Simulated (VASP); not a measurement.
TiPd, 2 atoms in the cell. The structure is tetragonal, space group P4/mmm (No. 123). Conventional cell: a = 2.815 Å, b = 2.815 Å, c = 3.866 Å, α = 90.00°, β = 90.00°, γ = 90.00°. Pd (site symmetry 4/mmm) is surrounded by 8 Ti at 2.77 Å and 4 Pd at 2.81 Å. Ti (site symmetry 4/mmm) has 8 Pd at 2.77 Å and 4 Ti at 2.81 Å as nearest neighbours. The cell comes from a database or a generator and needn't be the stable form of this composition.

```yaml
Program: VASP 6.6.1
Task: relaxation of cell and atoms
Functional: PW91
Potentials_or_basis: VASP PAW PBE potentials, release 64 (Pd, Ti_sv)
Cutoff: 600 eV
k_mesh: 9 × 9 × 7
Occupations: fermi-dirac, width 0.05 eV
Spin: no spin polarisation
Further_INCAR_settings: ALGO = Normal; EDIFF = 1e-07; IBRION = 2; EDIFFG = -0.01; NSW = 60; ISIF = 3
```

Potentials or basis: VASP PAW PBE potentials, release 64 (Pd, Ti_sv).

The run is started by

```bash
$ cat potpaw_PBE.64/Pd/POTCAR potpaw_PBE.64/Ti_sv/POTCAR > POTCAR
$ mpirun -np 1 vasp_std > vasp.out
```

Hardware: 1 thread of Intel(R) Xeon(R) 6975P-C (Granite Rapids) (shared host).

Q: How long does it take, and how much memory?

A: Wall time 41 s on 1 thread of Intel(R) Xeon(R) 6975P-C (Granite Rapids), with other jobs on the host, peak memory 0.18 GiB. Counts: scf iterations 50, k points 60, ion steps 5.
